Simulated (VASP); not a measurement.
# FeCO3 (R-3c) in VASP: single point with PBE+U

Aim: the single point of FeCO3 with PBE+U.

Everything below comes from runs of VASP 6.6.1. Logs are shortened: lines on timing, memory, paths and dates and some standing lists are left out, and cuts for length are marked.

## (1) The structure

It takes space group R-3c (No. 167, trigonal). Conventional cell: a = 4.325 Å, b = 4.325 Å, c = 12.459 Å, α = 90.00°, β = 90.00°, γ = 120.00°. Fe (site symmetry -3) has 6 O at 1.86 Å as nearest neighbours. C (site symmetry 32) has 3 O at 1.26 Å as nearest neighbours. O (site symmetry 2) has 1 C at 1.26 Å as nearest neighbours.

## (2) Single point, PBE+U, collinear spin, zero start

The input, INCAR:

```
SYSTEM = FeCO3
  PREC = Accurate
  ENCUT = 520
  EDIFF = 1E-7
  ISMEAR = -1
  SIGMA = 0.1
  LREAL = .FALSE.
  LASPH = .TRUE.
  NELM = 150
  ALGO = Fast
  ISIF = 2
  LWAVE = .FALSE.
  LCHARG = .TRUE.
  ISPIN = 2
  MAGMOM = 0 0 0 0 0 0 0 0 0 0
  LORBIT = 11
  LMAXMIX = 4
  LDAU = .TRUE.
  LDAUTYPE = 2
  LDAUL = 2 -1 -1
  LDAUU = 2.13 0 0
  LDAUJ = 0 0 0
  LDAUPRINT = 1
  GGA = PE
  LELF = .TRUE.
  LVHAR = .TRUE.
  NBANDS = 45
```

The input, KPOINTS:

```
Automatic mesh
0
G
  5 5 5
  0 0 0
```

The input, POSCAR:

```
FeCO3
1.0
    2.1627249400      1.2486499600      4.1530767900
   -2.1627249400      1.2486499600      4.1530767900
    0.0000000000     -2.4972999100      4.1530767900
Fe C O
2 2 6
Direct
    0.0000000000      0.0000000000      0.0000000000
    0.5000000000      0.5000000000      0.5000000000
    0.2500000000      0.2500000000      0.2500000000
    0.7500000000      0.7500000000      0.7500000000
    0.5404000000      0.9596000000      0.2500000000
    0.2500000000      0.5404000000      0.9596000000
    0.9596000000      0.2500000000      0.5404000000
    0.4596000000      0.0404000000      0.7500000000
    0.7500000000      0.4596000000      0.0404000000
    0.0404000000      0.7500000000      0.4596000000
```

Potentials or basis: VASP PAW PBE potentials, release 64 (Fe, C, O).

Launch:

```console
> cat potpaw_PBE.64/Fe/POTCAR potpaw_PBE.64/C/POTCAR potpaw_PBE.64/O/POTCAR > POTCAR
> mpirun -np 1 vasp_std > vasp.out
```

OUTCAR:

```text
SYSTEM = FeCO3
   PREC = Accurate
   ENCUT = 520
   EDIFF = 1E-7
   ISMEAR = -1
   LREAL = .FALSE.
   LASPH = .TRUE.
   NELM = 150
   ISIF = 2
   ISPIN = 2
   LORBIT = 11
   GGA = PE

 ion  position               nearest neighbor table
   1  0.000  0.000  0.000-   6 1.86   9 1.86   8 1.86   5 1.86   7 1.86  10 1.86
   2  0.500  0.500  0.500-   7 1.86  10 1.86   8 1.86   5 1.86   9 1.86   6 1.86
   3  0.250  0.250  0.250-   5 1.26   6 1.26   7 1.26
   4  0.750  0.750  0.750-   8 1.26   9 1.26  10 1.26
   5  0.540  0.960  0.250-   3 1.26   2 1.86   1 1.86
   6  0.250  0.540  0.960-   3 1.26   1 1.86   2 1.86
   7  0.960  0.250  0.540-   3 1.26   2 1.86   1 1.86
   8  0.460  0.040  0.750-   4 1.26   2 1.86   1 1.86
   9  0.750  0.460  0.040-   4 1.26   1 1.86   2 1.86
  10  0.040  0.750  0.460-   4 1.26   2 1.86   1 1.86

  LATTYP: Found a trigonal (rhomboedric) cell.
 ALAT       =     4.8460863294
 COS(alpha) =     0.6016632838

  Lattice vectors:

 A1 = (   2.1627249400,   1.2486499600,   4.1530767900)
 A2 = (  -2.1627249400,   1.2486499600,   4.1530767900)
 A3 = (   0.0000000000,  -2.4972999100,   4.1530767900)

Analysis of symmetry for initial positions (statically):
=====================================================================
 Subroutine PRICEL returns:
 Original cell was already a primitive cell.

 Routine SETGRP: Setting up the symmetry group for a
 trigonal (rhombohedral) supercell.

 Subroutine GETGRP returns: Found 12 space group operations
 (whereof  6 operations were pure point group operations)
 out of a pool of 12 trial point group operations.

The static configuration has the point symmetry S_6 .
 The point group associated with its full space group is D_3d.

Analysis of symmetry for dynamics (positions and initial velocities):
=====================================================================
 Subroutine PRICEL returns:
 Original cell was already a primitive cell.

 Routine SETGRP: Setting up the symmetry group for a
 trigonal (rhombohedral) supercell.

 Subroutine GETGRP returns: Found 12 space group operations
 (whereof  6 operations were pure point group operations)
 out of a pool of 12 trial point group operations.

The dynamic configuration has the point symmetry S_6 .
 The point group associated with its full space group is D_3d.
[... 240 lines left out ...]
  ---------------------------------------------------
  free energy    TOTEN  =       -69.49440226 eV

  energy without entropy =      -69.49410538  energy(sigma->0) =      -69.49425382

 E-fermi :   8.9168     XC(G=0): -13.1246

 val. band max:        8.0330854617   @ k =  -0.2000   0.4000   0.2000
 cond. band min:       9.6913879946   @ k =  -0.2000   0.2000   0.0000
 fundamental gap:      1.6583025328
 Fermi energy:         8.9167624793

 spin component 1

 k-point     1 :       0.0000    0.0000    0.0000
  band No.  band energies     occupation
      1     -18.6843      1.00000
      2     -17.0460      1.00000
      3     -14.6635      1.00000
      4     -14.6635      1.00000
      5     -13.9947      1.00000
      6     -13.9947      1.00000
[... 844 lines left out ...]
     41      20.0843      0.00000
     42      21.1302      0.00000
 Fermi energy:         8.9167624793

 spin component 2

 k-point     1 :       0.0000    0.0000    0.0000
  band No.  band energies     occupation
      1     -18.6843      1.00000
      2     -17.0460      1.00000
      3     -14.6635      1.00000
      4     -14.6635      1.00000
      5     -13.9947      1.00000
      6     -13.9947      1.00000
[... 844 lines left out ...]
     41      20.0842      0.00000
     42      21.1320      0.00000
 [bands above 42 left out]

------------------------ aborting loop because EDIFF is reached ----------------------------------------

  FORCE on cell =-STRESS in cart. coord.  units (eV):
  Direction    XX          YY          ZZ          XY          YZ          ZX
  --------------------------------------------------------------------------------------
  -------------------------------------------------------------------------------------
  Total       30.7561442     30.7561506     25.2151947      0.0000000      0.0000000     -0.0000000
  in kB      732.2835267    732.2836796    600.3571712      0.0000000      0.0000005     -0.0000000
  external PRESSURE =     688.3081259 kB  Pullay stress =       0.0000000 kB

 VOLUME and BASIS-vectors are now :
 -----------------------------------------------------------------------------
  energy-cutoff  :      520.00
  volume of cell :       67.29
      direct lattice vectors                 reciprocal lattice vectors
     2.162724940  1.248649960  4.153076790     0.231189825  0.133477494  0.080261779
    -2.162724940  1.248649960  4.153076790    -0.231189825  0.133477494  0.080261779
     0.000000000 -2.497299910  4.153076790     0.000000000 -0.266954987  0.080261780

 POSITION                                       TOTAL-FORCE (eV/Angst)
 -----------------------------------------------------------------------------------
      0.00000      0.00000      0.00000         0.000000     -0.000000     -0.000000
      0.00000      0.00000      6.22962         0.000000     -0.000000     -0.000000
      0.00000      0.00000      3.11481        -0.000000     -0.000000     -0.000000
      0.00000      0.00000      9.34442         0.000000     -0.000000     -0.000000
     -0.90661      1.24865      7.26788         0.977492     -0.000000     -0.000000
     -0.62806     -1.40948      7.26788        -0.488746      0.846533     -0.000000
      1.53467      0.16083      7.26788        -0.488746     -0.846533     -0.000000
      0.90661     -1.24865      5.19135        -0.977492     -0.000000      0.000000
      0.62806      1.40948      5.19135         0.488746     -0.846533     -0.000000
     -1.53467     -0.16083      5.19135         0.488746      0.846533     -0.000000
 -----------------------------------------------------------------------------------
    total drift:                                0.000000      0.000000     -0.000000

  FREE ENERGIE OF THE ION-ELECTRON SYSTEM (eV)
  ---------------------------------------------------
  free  energy   TOTEN  =       -69.4944022623 eV

  energy  without entropy=      -69.4941053794  energy(sigma->0) =      -69.49425382

 total charge

# of ion       s       p       d       tot
------------------------------------------
    1        0.433   0.741   6.684   7.858
    2        0.433   0.741   6.684   7.858
    3        0.878   1.842   0.000   2.720
    4        0.878   1.842   0.000   2.720
    5        1.568   3.714   0.000   5.283
    6        1.568   3.714   0.000   5.283
    7        1.568   3.714   0.000   5.283
    8        1.568   3.714   0.000   5.283
    9        1.568   3.714   0.000   5.283
   10        1.568   3.714   0.000   5.283
--------------------------------------------------
tot         12.031  27.452  13.367  52.851

 magnetization (x)

# of ion       s       p       d       tot
------------------------------------------
    1        0.000   0.000  -0.000  -0.000
    2        0.000   0.000  -0.000  -0.000
    3       -0.000  -0.000   0.000  -0.000
    4       -0.000  -0.000   0.000  -0.000
    5       -0.000   0.000   0.000   0.000
    6       -0.000   0.000   0.000   0.000
    7       -0.000   0.000   0.000   0.000
    8       -0.000   0.000   0.000   0.000
    9       -0.000   0.000   0.000   0.000
   10       -0.000   0.000   0.000   0.000
--------------------------------------------------
tot         -0.000   0.000  -0.000  -0.000
```

OSZICAR:

```text
N       E                     dE             d eps       ncg     rms          rms(c)
DAV:   1     0.706643895770E+03    0.70664E+03   -0.29237E+04  3508   0.158E+03
DAV:   2     0.585154232366E+01   -0.70079E+03   -0.63485E+03  3607   0.440E+02
DAV:   3    -0.724018412380E+02   -0.78253E+02   -0.74465E+02  3867   0.165E+02
DAV:   4    -0.751362783339E+02   -0.27344E+01   -0.26949E+01  4360   0.310E+01
DAV:   5    -0.752329001051E+02   -0.96622E-01   -0.96408E-01  4459   0.571E+00    0.373E+01
RMM:   6    -0.736455217121E+02    0.15874E+01   -0.41055E+01  4176   0.423E+01    0.301E+01
RMM:   7    -0.688302247646E+02    0.48153E+01   -0.14881E+01  4251   0.255E+01    0.134E+01
RMM:   8    -0.693580667982E+02   -0.52784E+00   -0.14141E+00  4650   0.638E+00    0.454E+00
RMM:   9    -0.694773904929E+02   -0.11932E+00   -0.20829E-01  4455   0.330E+00    0.700E-01
RMM:  10    -0.694899243846E+02   -0.12534E-01   -0.73830E-02  4850   0.135E+00    0.481E-01
RMM:  11    -0.694950482671E+02   -0.51239E-02   -0.20315E-02  4686   0.689E-01    0.237E-01
RMM:  12    -0.694943403126E+02    0.70795E-03   -0.22641E-03  4561   0.305E-01    0.656E-02
RMM:  13    -0.694943973258E+02   -0.57013E-04   -0.81948E-04  4751   0.132E-01    0.373E-02
RMM:  14    -0.694944001888E+02   -0.28630E-05   -0.11233E-04  4727   0.510E-02    0.120E-02
RMM:  15    -0.694944023514E+02   -0.21626E-05   -0.24869E-05  4851   0.227E-02    0.753E-03
RMM:  16    -0.694944021047E+02    0.24671E-06   -0.23174E-06  4571   0.905E-03    0.303E-03
RMM:  17    -0.694944022644E+02   -0.15968E-06   -0.10797E-06  4091   0.580E-03    0.197E-03
RMM:  18    -0.694944022623E+02    0.20982E-08   -0.96342E-08  2784   0.275E-03
   1 F= -.69494402E+02 E0= -.69494254E+02  d E =-.296883E-03  mag=    -0.0000
```

Wall time 3.4 min (1 thread of Intel Xeon Platinum 8259CL at 2.50GHz (Skylake/Cascade Lake), shared host); peak memory 0.29 GiB.

Results:

```yaml
Free_energy: -69.4944 eV
Pressure: 68.8 GPa
Largest_force: 0.977 eV/Å
Band_gap_on_the_k_mesh: 1.66 eV, indirect (least direct gap 1.77 eV)
Net_moment: 0.00 μB per cell
Valence_electrons_inside_the_program's_atomic_spheres: Fe 7.86; C 2.72; O 5.28
```

Forces on the atoms (eV/Å):
```
Fe   0.000  0.000  0.000
Fe   0.000  0.000  0.000
C    0.000  0.000  0.000
C    0.000  0.000  0.000
O    0.977  0.000  0.000
O   -0.489  0.847  0.000
O   -0.489 -0.847  0.000
O   -0.977  0.000  0.000
O    0.489 -0.847  0.000
O    0.489  0.847  0.000
```

Stress tensor (GPa, compression positive):
```
73.23  0.00  0.00
 0.00 73.23  0.00
 0.00  0.00 60.04
```

Levels at points of the mesh, in eV from the valence-band top:
Spin up:
| k point | band 27 | band 28 | band 29 | band 30 | band 31 | band 32 | band 33 | band 34 |
| --- | --- | --- | --- | --- | --- | --- | --- | --- |
| (0.00, 0.00, 0.00) | -0.83 | -0.61 | -0.61 | -0.44 | 2.35 | 2.60 | 2.60 | 3.59 |
Spin down:
| k point | band 26 | band 27 | band 28 | band 29 | band 30 | band 31 | band 32 | band 33 | band 34 | band 35 |
| --- | --- | --- | --- | --- | --- | --- | --- | --- | --- | --- |
| (0.00, 0.00, 0.00) | -0.83 | -0.83 | -0.61 | -0.61 | -0.44 | 2.35 | 2.60 | 2.60 | 3.59 | 3.59 |

Eigenvalues of the final occupation matrices:
```
    site  spin  trace               eigenvalues
site 1 d     1   3.36  0.29 0.29 0.93 0.93 0.93
site 1 d     2   3.36  0.29 0.29 0.93 0.93 0.93
site 2 d     1   3.36  0.29 0.29 0.93 0.93 0.93
site 2 d     2   3.36  0.29 0.29 0.93 0.93 0.93
```

Caveat: the pressure on the cell as given is tens of GPa; the standard files for N, O and F lose accuracy on very short bonds; an odd mesh through Γ misses points on the zone boundary, where band edges often lie.
